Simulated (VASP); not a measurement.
# TaTlO3 (P4mm) in VASP: notebook, part 2 of 2

VASP 6.6.1. The steps go on from the part before.

## Step 4: Single point, PBEsol (all Tl atoms moved +0.125 Å, as atom 2 along Cartesian [1 0 0])

Contents of INCAR:

```
SYSTEM = TaTlO3
ALGO = Normal
EDIFF = 1E-7
ENCUT = 520
GGA = PS
ISIF = 2
ISMEAR = 0
LASPH = .True.
LCHARG = .False.
LREAL = .False.
LWAVE = .False.
NBANDS = 29
NELM = 60
PREC = Accurate
SIGMA = 0.05
```

Contents of KPOINTS:

```
k-points
0
Gamma
  8 8 8
  0 0 0
```

Contents of POSCAR:

```
TaTlO3
1.0
    4.0828480000      0.0000000000      0.0000000000
    0.0000000000      4.0828480000      0.0000000000
    0.0000000000      0.0000000000      4.0828480000
Ta Tl O
1 1 3
Direct
    0.5000000000      0.5000000000      0.5000000000
    0.0306158838      0.0000000000      0.0000000000
    0.5000000000      0.5000000000      0.0000000000
    0.5000000000      0.0000000000      0.5000000000
    0.0000000000      0.5000000000      0.5000000000
```

Potentials or basis: VASP PAW PBE potentials, release 64 (Ta_pv, Tl_d, O).

Started as:

```sh
$ cat potpaw_PBE.64/Ta_pv/POTCAR potpaw_PBE.64/Tl_d/POTCAR potpaw_PBE.64/O/POTCAR > POTCAR
$ mpirun -np 1 vasp_std > vasp.out
```

OUTCAR:

```text
SYSTEM = TaTlO3
   EDIFF = 1E-7
   ENCUT = 520
   GGA = PS
   ISIF = 2
   ISMEAR = 0
   LASPH = .True.
   LREAL = .False.
   NELM = 60
   PREC = Accurate

 ion  position               nearest neighbor table
   1  0.500  0.500  0.500-   3 2.04   4 2.04   5 2.04   3 2.04   4 2.04   5 2.04   2 3.47   2 3.47
                             2 3.47   2 3.47   2 3.61   2 3.61   2 3.61   2 3.61
   2  0.031  0.000  0.000-   3 2.80   4 2.80   4 2.80   3 2.80   5 2.89   5 2.89   5 2.89   5 2.89
                             3 2.98   4 2.98   4 2.98   3 2.98   1 3.47   1 3.47   1 3.47   1 3.47
[... 975 lines left out ...]
  -------------------------------------------------------------------------------------
  Total       -2.7698598     -2.6406701     -2.6406701      0.0000000      0.0000000      0.0000000
  in kB      -65.2046754    -62.1634486    -62.1634486      0.0000000      0.0000000      0.0000000
  external PRESSURE =     -63.1771908 kB  Pullay stress =       0.0000000 kB

 VOLUME and BASIS-vectors are now :
 -----------------------------------------------------------------------------
  energy-cutoff  :      520.00
  volume of cell :       68.06
      direct lattice vectors                 reciprocal lattice vectors
     4.082848000  0.000000000  0.000000000     0.244927071  0.000000000  0.000000000
     0.000000000  4.082848000  0.000000000     0.000000000  0.244927071  0.000000000
     0.000000000  0.000000000  4.082848000     0.000000000  0.000000000  0.244927071

 POSITION                                       TOTAL-FORCE (eV/Angst)
 -----------------------------------------------------------------------------------
      2.04142      2.04142      2.04142         0.280698     -0.000000     -0.000000
      0.12500      0.00000      0.00000        -0.431212     -0.000000      0.000000
      2.04142      2.04142      0.00000         0.043474     -0.000000     -0.000000
      2.04142      0.00000      2.04142         0.043474      0.000000     -0.000000
      0.00000      2.04142      2.04142         0.063565     -0.000000     -0.000000
 -----------------------------------------------------------------------------------
    total drift:                               -0.000272      0.000000     -0.000002

  FREE ENERGIE OF THE ION-ELECTRON SYSTEM (eV)
  ---------------------------------------------------
  free  energy   TOTEN  =       -41.7989060575 eV

  energy  without entropy=      -41.7989060575  energy(sigma->0) =      -41.79890606
```

OSZICAR:

```text
N       E                     dE             d eps       ncg     rms          rms(c)
DAV:   1     0.317406941595E+03    0.31741E+03   -0.23524E+04  4374   0.144E+03
DAV:   2    -0.316089005188E+02   -0.34902E+03   -0.33903E+03  5185   0.382E+02
DAV:   3    -0.494826747375E+02   -0.17874E+02   -0.17763E+02  5075   0.844E+01
DAV:   4    -0.496462351046E+02   -0.16356E+00   -0.16350E+00  4871   0.888E+00
DAV:   5    -0.496479359881E+02   -0.17009E-02   -0.17008E-02  5204   0.870E-01    0.294E+01
DAV:   6    -0.422501287525E+02    0.73978E+01   -0.35452E+01  4831   0.391E+01    0.112E+01
DAV:   7    -0.419032701357E+02    0.34686E+00   -0.26981E+00  4770   0.985E+00    0.844E+00
DAV:   8    -0.418469078501E+02    0.56362E-01   -0.71386E-01  4855   0.604E+00    0.351E+00
DAV:   9    -0.418026013386E+02    0.44307E-01   -0.88788E-02  4680   0.207E+00    0.528E-01
DAV:  10    -0.417991969506E+02    0.34044E-02   -0.18939E-02  4978   0.899E-01    0.174E-01
DAV:  11    -0.417988967838E+02    0.30017E-03   -0.25252E-03  4786   0.293E-01    0.274E-02
DAV:  12    -0.417989047466E+02   -0.79628E-05   -0.10480E-04  4961   0.744E-02    0.219E-02
DAV:  13    -0.417989082932E+02   -0.35466E-05   -0.61942E-05  4656   0.491E-02    0.117E-02
DAV:  14    -0.417989062454E+02    0.20479E-05   -0.97901E-06  4740   0.188E-02    0.353E-03
DAV:  15    -0.417989061055E+02    0.13984E-06   -0.84225E-07  4994   0.574E-03    0.819E-04
DAV:  16    -0.417989060575E+02    0.47979E-07   -0.57860E-08  2530   0.148E-03
   1 F= -.41798906E+02 E0= -.41798906E+02  d E =-.463027E-20
```

stdout:

```text
POSCAR found type information on POSCAR TaTlO
 POSCAR found :  3 types and       5 ions
 scaLAPACK will be used
 -----------------------------------------------------------------------------
|                                                                             |
|                                                                             |
|     You enforced a specific xc type in the INCAR file but a different       |
|     I HOPE YOU KNOW WHAT YOU ARE DOING!                                     |
|                                                                             |
 -----------------------------------------------------------------------------

 LDA part: xc-table for (Slater+PW92), standard interpolation
 POSCAR, INCAR and KPOINTS ok, starting setup
 FFT: planning ... GRIDC
 FFT: planning ... GRID_SOFT
 FFT: planning ... GRID
 WAVECAR not read
 entering main loop
```

It took 55 s on 1 thread of Intel Xeon 6975P-C (Granite Rapids), shared host; peak memory 0.26 GiB.

What came out:

```yaml
Free_energy: -41.7989 eV
Pressure: -6.3 GPa
Largest_force: 0.431 eV/Å
Band_gap_on_the_k_mesh: 0.63 eV (least direct gap 0.64 eV)
```

Forces in eV/Å, atoms in the order of the input:
```
Ta   0.281  0.000  0.000
Tl  -0.431  0.000  0.000
O    0.043  0.000  0.000
O    0.043  0.000  0.000
O    0.064  0.000  0.000
```

Stress tensor (GPa, compression positive):
```
-6.52  0.00  0.00
 0.00 -6.22  0.00
 0.00  0.00 -6.22
```

Caveat: the cell differs from its parent crystal (all Tl atoms moved +0.125 Å, as atom 2 along Cartesian [1 0 0]); the cell stands under tension; the PAW data sets were made with another functional, which shifts forces and pressure a little; spin-orbit coupling is left out, which moves the levels of the heavy elements.

## Step 5: Single point, PBEsol (all Tl atoms moved +0.075 Å, as atom 2 along Cartesian [1 0 0])

Contents of INCAR:

```
SYSTEM = TaTlO3
  PREC = Accurate
  ENCUT = 520
  EDIFF = 1E-6
  ISMEAR = 0
  SIGMA = 0.05
  LREAL = .False.
  LASPH = .True.
  NELM = 80
  ALGO = Normal
  ISIF = 2
  LWAVE = .False.
  LCHARG = .False.
  GGA = PS
  NBANDS = 29
```

Contents of KPOINTS:

```
Automatic mesh
0
Gamma
  8 8 8
  0 0 0
```

POSCAR: that of step 4 with these lines changed.

```diff
@@ -9,3 +9,3 @@
     0.5000000000      0.5000000000      0.5000000000
-    0.0306158838      0.0000000000      0.0000000000
+    0.0183695303      0.0000000000      0.0000000000
     0.5000000000      0.5000000000      0.0000000000
```

Started as:

```sh
$ cat potpaw_PBE.64/Ta_pv/POTCAR potpaw_PBE.64/Tl_d/POTCAR potpaw_PBE.64/O/POTCAR > POTCAR
$ mpirun -np 1 vasp_std > vasp.out
```

Wall time 59 s (1 thread of Intel Xeon 6975P-C (Granite Rapids), shared host); peak memory 0.27 GiB.

The run converged. Its results:

```
Free energy            : -41.8160 eV
Pressure               : -6.5 GPa
Largest force          : 0.256 eV/Å
Band gap on the k mesh : 0.65 eV
```

Forces in eV/Å, atoms in the order of the input:
```
Ta   0.169  0.000  0.000
Tl  -0.256  0.000  0.000
O    0.024  0.000  0.000
O    0.024  0.000  0.000
O    0.038  0.000  0.000
```

Stress tensor (GPa, compression positive):
```
-6.54  0.00  0.00
 0.00 -6.44  0.00
 0.00  0.00 -6.44
```

Levels at points of the mesh, in eV from the valence-band top:
| k point | band 17 | band 18 | band 19 | band 20 | band 21 | band 22 | band 23 | band 24 | band 25 | band 26 |
| --- | --- | --- | --- | --- | --- | --- | --- | --- | --- | --- |
| (0.00, 0.00, 0.00) | -2.45 | -2.45 | -2.27 | -2.27 | -2.26 | 0.67 | 0.67 | 0.67 | 4.59 | 4.59 |
| (0.50, 0.00, 0.00) | -3.54 | -2.49 | -2.15 | -2.15 | -0.01 | 0.65 | 3.06 | 3.10 | 3.10 | 4.62 |
| (0.00, 0.50, 0.00) | -3.54 | -2.50 | -2.15 | -2.14 | 0.00 | 0.65 | 3.07 | 3.10 | 3.10 | 4.62 |
| (0.50, 0.50, 0.00) | -3.55 | -3.54 | -3.21 | -1.41 | -0.89 | 3.16 | 3.17 | 4.42 | 5.08 | 5.08 |
| (0.00, 0.50, 0.50) | -3.51 | -3.51 | -3.20 | -1.41 | -0.90 | 3.17 | 3.17 | 4.42 | 5.09 | 5.09 |
| (0.50, 0.50, 0.50) | -6.08 | -3.21 | -1.47 | -1.46 | -1.46 | 4.33 | 4.33 | 4.33 | 6.71 | 6.71 |

Caveat: the cell differs from its parent crystal (all Tl atoms moved +0.075 Å, as atom 2 along Cartesian [1 0 0]); the cell stands under tension; the PAW data sets were made with another functional, which shifts forces and pressure a little; spin-orbit coupling is left out, which moves the levels of the heavy elements.

## Step 6: The runs side by side

| cell | gap on the mesh (eV) | pressure (GPa) | largest force (eV/Å) |
| --- | --- | --- | --- |
| as given, atomic positions A | 0.64 | -6.4 | 0.34 |
| as given, atomic positions B | 0.66 | -6.5 | 0.17 |
| as given, atomic positions C | 0.63 | -6.3 | 0.43 |
| as given, atomic positions D | 0.65 | -6.5 | 0.26 |

Alike in all rows: task single point; level PBEsol; potentials or basis VASP PAW PBE potentials, release 64 (Ta_pv, Tl_d, O); no spin polarisation; k mesh 8 × 8 × 8; cutoff (eV) 520; smearing gaussian 0.05 eV.

Caveats: the cell stands under tension; the PAW data sets were made with another functional, which shifts forces and pressure a little; spin-orbit coupling is left out, which moves the levels of the heavy elements.

Total energies depend on the potentials used, so only differences within one code and one set of settings carry meaning.
